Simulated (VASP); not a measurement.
# Sr4S3O (Pm-3m) in VASP: single point with PBEsol

Aim: the single point of Sr4S3O with PBEsol.

All numbers are computed with VASP 6.6.1; they aren't measurements. Logs are shortened: lines on timing, memory, paths and dates and some standing lists are left out, and cuts for length are marked.

### Step 1. The cell of the first run

The structure is cubic, space group Pm-3m (No. 221). Conventional cell: a = 5.903 Å, b = 5.903 Å, c = 5.903 Å, α = 90.00°, β = 90.00°, γ = 90.00°. Sr (site symmetry 4/mmm) has 4 S at 2.95 Å and 2 O at 2.95 Å within 3.9 Å. Sr (site symmetry m-3m) has 6 S at 2.95 Å within 3.9 Å. Within 3.9 Å of S (site symmetry 4/mmm) lie 6 Sr at 2.95 Å. O (site symmetry m-3m) has 6 Sr at 2.95 Å within 3.9 Å.

### Step 2. Single point, PBEsol

File INCAR:

```
PREC = Accurate
ENCUT = 600
EDIFF = 1E-6
ISMEAR = 0
SIGMA = 0.1
LREAL = F
LASPH = T
NELM = 120
ALGO = Normal
ISIF = 2
LWAVE = F
LCHARG = F
GGA = PS
NBANDS = 42
GGA_COMPAT = F
```

File KPOINTS:

```
regular mesh
0
Gamma
  4 4 4
```

File POSCAR:

```
Sr4S3O
1.0
    5.9030000000      0.0000000000      0.0000000000
    0.0000000000      5.9030000000      0.0000000000
    0.0000000000      0.0000000000      5.9030000000
Sr S O
4 3 1
Direct
    0.0000000000      0.0000000000      0.5000000000
    0.5000000000      0.5000000000      0.5000000000
    0.5000000000      0.0000000000      0.0000000000
    0.0000000000      0.5000000000      0.0000000000
    0.5000000000      0.5000000000      0.0000000000
    0.5000000000      0.0000000000      0.5000000000
    0.0000000000      0.5000000000      0.5000000000
    0.0000000000      0.0000000000      0.0000000000
```

Potentials or basis: VASP PAW PBE potentials, release 64 (Sr_sv, S, O).

Started as:

```console
$ cat potpaw_PBE.64/Sr_sv/POTCAR potpaw_PBE.64/S/POTCAR potpaw_PBE.64/O/POTCAR > POTCAR
$ mpirun -np 1 vasp_std > vasp.out
```

OUTCAR:

```text
PREC = Accurate
   ENCUT = 600
   EDIFF = 1E-6
   ISMEAR = 0
   LREAL = F
   LASPH = T
   NELM = 120
   ISIF = 2
   GGA = PS

 ion  position               nearest neighbor table
   1  0.000  0.000  0.500-   6 2.95   7 2.95   8 2.95   8 2.95   7 2.95   6 2.95   3 4.17   4 4.17
                             2 4.17   2 4.17   4 4.17   3 4.17   4 4.17   2 4.17   3 4.17   4 4.17
   2  0.500  0.500  0.500-   5 2.95   6 2.95   7 2.95   5 2.95   6 2.95   7 2.95   3 4.17   4 4.17
                             1 4.17   1 4.17   3 4.17   3 4.17   3 4.17   1 4.17   4 4.17   4 4.17
   3  0.500  0.000  0.000-   5 2.95   6 2.95   8 2.95   6 2.95   5 2.95   8 2.95   1 4.17   2 4.17
                             1 4.17   2 4.17   4 4.17   2 4.17   2 4.17   1 4.17   4 4.17   4 4.17
   4  0.000  0.500  0.000-   5 2.95   7 2.95   8 2.95   7 2.95   8 2.95   5 2.95   1 4.17   2 4.17
                             1 4.17   1 4.17   3 4.17   2 4.17   1 4.17   2 4.17   3 4.17   3 4.17
   5  0.500  0.500  0.000-   2 2.95   3 2.95   4 2.95   2 2.95   3 2.95   4 2.95
   6  0.500  0.000  0.500-   1 2.95   2 2.95   3 2.95   3 2.95   2 2.95   1 2.95
   7  0.000  0.500  0.500-   1 2.95   2 2.95   4 2.95   4 2.95   1 2.95   2 2.95
   8  0.000  0.000  0.000-   1 2.95   3 2.95   4 2.95   1 2.95   4 2.95   3 2.95

  LATTYP: Found a simple cubic cell.
 ALAT       =     5.9030000000

  Lattice vectors:

 A1 = (   5.9030000000,   0.0000000000,   0.0000000000)
 A2 = (   0.0000000000,   5.9030000000,   0.0000000000)
 A3 = (   0.0000000000,   0.0000000000,   5.9030000000)

Analysis of symmetry for initial positions (statically):
=====================================================================
 Subroutine PRICEL returns:
 Original cell was already a primitive cell.

 Routine SETGRP: Setting up the symmetry group for a
 simple cubic supercell.

 Subroutine GETGRP returns: Found 48 space group operations
 (whereof 48 operations were pure point group operations)
 out of a pool of 48 trial point group operations.

The static configuration has the point symmetry O_h .

Analysis of symmetry for dynamics (positions and initial velocities):
=====================================================================
 Subroutine PRICEL returns:
 Original cell was already a primitive cell.

 Routine SETGRP: Setting up the symmetry group for a
 simple cubic supercell.

 Subroutine GETGRP returns: Found 48 space group operations
 (whereof 48 operations were pure point group operations)
 out of a pool of 48 trial point group operations.

The dynamic configuration has the point symmetry O_h .

 Subroutine INISYM returns: Found 48 space group operations
 (whereof 48 operations are pure point group operations),
 and found     1 'primitive' translations

----------------------------------------------------------------------------------------

                                     Primitive cell

  volume of cell :     205.6924

  direct lattice vectors                    reciprocal lattice vectors
     5.903000000  0.000000000  0.000000000     0.169405387  0.000000000  0.000000000
     0.000000000  5.903000000  0.000000000     0.000000000  0.169405387  0.000000000
     0.000000000  0.000000000  5.903000000     0.000000000  0.000000000  0.169405387

  length of vectors
     5.903000000  5.903000000  5.903000000     0.169405387  0.169405387  0.169405387

  position of ions in fractional coordinates (direct lattice)
     0.000000000  0.000000000  0.500000000
     0.500000000  0.500000000  0.500000000
     0.500000000  0.000000000  0.000000000
     0.000000000  0.500000000  0.000000000
     0.500000000  0.500000000  0.000000000
     0.500000000  0.000000000  0.500000000
     0.000000000  0.500000000  0.500000000
     0.000000000  0.000000000  0.000000000

  ion indices of the primitive-cell ions
   primitive index   ion index
                 1           1
                 2           2
                 3           3
                 4           4
                 5           5
                 6           6
                 7           7
                 8           8

----------------------------------------------------------------------------------------

 KPOINTS: regular mesh

Automatic generation of k-mesh.
 Grid dimensions read from file:
 generate k-points for:    4    4    4

 Generating k-lattice:

  Cartesian coordinates                     Fractional coordinates (reciprocal lattice)
     0.042351347  0.000000000  0.000000000     0.250000000  0.000000000  0.000000000
     0.000000000  0.042351347  0.000000000     0.000000000  0.250000000  0.000000000
     0.000000000  0.000000000  0.042351347     0.000000000  0.000000000  0.250000000

  Length of vectors
     0.042351347  0.042351347  0.042351347

  Shift w.r.t. Gamma in fractional coordinates (k-lattice)
     0.000000000  0.000000000  0.000000000

 Subroutine IBZKPT returns following result:
 ===========================================

 Found     10 irreducible k-points:

 Following reciprocal coordinates:
            Coordinates               Weight
  0.000000  0.000000  0.000000      1.000000
  0.250000  0.000000  0.000000      6.000000
  0.500000  0.000000  0.000000      3.000000
  0.250000  0.250000  0.000000     12.000000
  0.500000  0.250000  0.000000     12.000000
  0.500000  0.500000  0.000000      3.000000
  0.250000  0.250000  0.250000      8.000000
  0.500000  0.250000  0.250000     12.000000
  0.500000  0.500000  0.250000      6.000000
  0.500000  0.500000  0.500000      1.000000
   k-points           NKPTS =     10   k-points in BZ     NKDIM =     10   number of bands    NBANDS=     42
   number of dos      NEDOS =    301   number of ions     NIONS =      8
   total plane-waves  NPLWV = 110592
   dimension x,y,z NGX =    48 NGY =   48 NGZ =   48
   dimension x,y,z NGXF=    96 NGYF=   96 NGZF=   96
   ions per type =               4   3   1
   NGX,Y,Z   is equivalent  to a cutoff of  13.52, 13.52, 13.52 a.u.
   NGXF,Y,Z  is equivalent  to a cutoff of  27.04, 27.04, 27.04 a.u.
 SYSTEM =  unknown system
   PREC   = accura    normal or accurate (medium, high low for compatibility)
   ISTART =      0    job   : 0-new  1-cont  2-samecut
   ICHARG =      2    charge: 1-file 2-atom 10-const
   ISPIN  =      1    spin polarized calculation?
   LNONCOLLINEAR =      F non collinear calculations
   LSORBIT =      F    spin-orbit coupling
   LASPH  =      T    aspherical Exc in radial PAW
   ENCUT  =  600.0 eV  44.10 Ry    6.64 a.u.  11.79 11.79 11.79*2*pi/ulx,y,z
   NELM   =    120;   NELMIN=  2; NELMDL= -5     # of ELM steps
   EDIFF  = 0.1E-05   stopping-criterion for ELM
   LREAL  =      F    real-space projection
   EDIFFG = 0.1E-04   stopping-criterion for IOM
   NSW    =      0    number of steps for IOM
   IBRION =     -1    ionic relax: 0-MD 1-quasi-New 2-CG
   NFREE  =      0    steps in history (QN), initial steepest desc. (CG)
   ISIF   =      2    stress and relaxation
   ISYM   =      2    0-nonsym 1-usesym 2-fastsym
   POTIM  = 0.5000    time-step for ionic-motion
   TEBEG  =    0.0;   TEEND  =   0.0 temperature during run
   PSTRESS=    0.0 pullay stress
   NELECT =      64.0000    total number of electrons
   NUPDOWN=      -1.0000    fix difference up-down
   EMIN   =  10.00;   EMAX   =-10.00  energy-range for DOS
   EFERMI =   0.00;   METHOD = LEGACY
   ISMEAR =     0;   SIGMA  =   0.10  broadening in eV -4-tet -1-fermi 0-gaus
   EFERMI_NEDOS =   21; number of points for ismear=-14 and -15
   IALGO  =     38    algorithm
   IMIX   =      4    mixing-type and parameters
     AMIX     =   0.40;   BMIX     =  1.00
     AMIX_MAG =   1.60;   BMIX_MAG =  1.00
  volume/ion in A,a.u.               =      25.71       173.51
  Fermi-wavevector in a.u.,A,eV,Ry     =   1.109333  2.096336 16.743606  1.230620
  Thomas-Fermi vector in A             =   2.245872
   LORBIT       =      0    0 simple, 1 ext, 2 COOP (PROOUT), +10 PAW based schemes
   GGA     = PS    functional components
   LHFCALC =     F    Hartree Fock is set to
   AEXX    =    0.0000 exact exchange contribution
   IVDW    =     0    specifies the selected vdW correction
   LEPSILON=     F    determine dielectric tensor
   LRPA    =     F    only Hartree local field effects (RPA)
 non-spin polarized calculation
 Gauss-broadening in eV      SIGMA  =   0.10
  energy-cutoff  :      600.00
  volume of cell :      205.69
 maximum number of plane-waves:      6886
 NGX is ok and might be reduce to    48
   NGX = 23   NGY = 23   NGZ = 23

 number of electron      63.9999998 magnetization

 Free energy of the ion-electron system (eV)
  ---------------------------------------------------
  ext. energy  EPLUGINS =         0.00000000
  ---------------------------------------------------
  free energy    TOTEN  =       -43.11927275 eV

  energy without entropy =      -43.11927275  energy(sigma->0) =      -43.11927275

 E-fermi :   2.4344     XC(G=0):  -9.1633

 val. band max:        1.8888693203   @ k =   0.0000   0.0000   0.0000
 cond. band min:       3.9364494088   @ k =   0.0000   0.0000   0.0000
 fundamental gap:      2.0475800885
 Fermi energy:         2.4343671562

 k-point     1 :       0.0000    0.0000    0.0000
  band No.  band energies     occupation
      1     -31.7786      2.00000
      2     -31.7535      2.00000
      3     -31.7535      2.00000
      4     -31.6981      2.00000
      5     -14.0322      2.00000
      6     -14.0322      2.00000
[... 34 lines left out ...]
     41       6.9114      0.00000
     42       7.2619      0.00000

 k-point     2 :       0.2500    0.0000    0.0000
  band No.  band energies     occupation
      1     -31.7748      2.00000
      2     -31.7564      2.00000
      3     -31.7534      2.00000
      4     -31.6988      2.00000
      5     -14.0267      2.00000
      6     -14.0078      2.00000
[... 349 lines left out ...]
     41       8.1238      0.00000
     42       8.2071      0.00000

 k-point    10 :       0.5000    0.5000    0.5000
  band No.  band energies     occupation
      1     -31.7605      2.00000
      2     -31.7605      2.00000
      3     -31.7605      2.00000
      4     -31.7002      2.00000
      5     -14.2648      2.00000
      6     -14.2648      2.00000
[... 34 lines left out ...]
     41       8.5354      0.00000
     42       8.5401      0.00000

------------------------ aborting loop because EDIFF is reached ----------------------------------------

  FORCE on cell =-STRESS in cart. coord.  units (eV):
  Direction    XX          YY          ZZ          XY          YZ          ZX
  --------------------------------------------------------------------------------------
  -------------------------------------------------------------------------------------
  Total       -2.7266973     -2.7266973     -2.7266973      0.0000000     -0.0000000      0.0000000
  in kB      -21.2387598    -21.2387598    -21.2387598      0.0000000     -0.0000000      0.0000000
  external PRESSURE =     -21.2387598 kB  Pullay stress =       0.0000000 kB

 VOLUME and BASIS-vectors are now :
 -----------------------------------------------------------------------------
  energy-cutoff  :      600.00
  volume of cell :      205.69
      direct lattice vectors                 reciprocal lattice vectors
     5.903000000  0.000000000  0.000000000     0.169405387  0.000000000  0.000000000
     0.000000000  5.903000000  0.000000000     0.000000000  0.169405387  0.000000000
     0.000000000  0.000000000  5.903000000     0.000000000  0.000000000  0.169405387

 POSITION                                       TOTAL-FORCE (eV/Angst)
 -----------------------------------------------------------------------------------
      0.00000      0.00000      2.95150         0.000000      0.000000      0.000000
      2.95150      2.95150      2.95150         0.000000      0.000000      0.000000
      2.95150      0.00000      0.00000         0.000000      0.000000      0.000000
      0.00000      2.95150      0.00000         0.000000      0.000000      0.000000
      2.95150      2.95150      0.00000         0.000000      0.000000      0.000000
      2.95150      0.00000      2.95150         0.000000      0.000000      0.000000
      0.00000      2.95150      2.95150         0.000000      0.000000      0.000000
      0.00000      0.00000      0.00000         0.000000      0.000000      0.000000
 -----------------------------------------------------------------------------------
    total drift:                                0.000000      0.000000      0.000000

  FREE ENERGIE OF THE ION-ELECTRON SYSTEM (eV)
  ---------------------------------------------------
  free  energy   TOTEN  =       -43.1192727547 eV

  energy  without entropy=      -43.1192727547  energy(sigma->0) =      -43.11927275
```

It took 3.6 min on 1 thread of Intel Xeon 8259CL, shared host; peak memory 0.36 GiB.

Results:

```yaml
Free_energy: -43.1193 eV
Pressure: -2.1 GPa
Band_gap_on_the_k_mesh: 2.05 eV
```

Caveat: the PAW data sets were made with another functional, which shifts forces and pressure a little. A k mesh can miss the band edges.
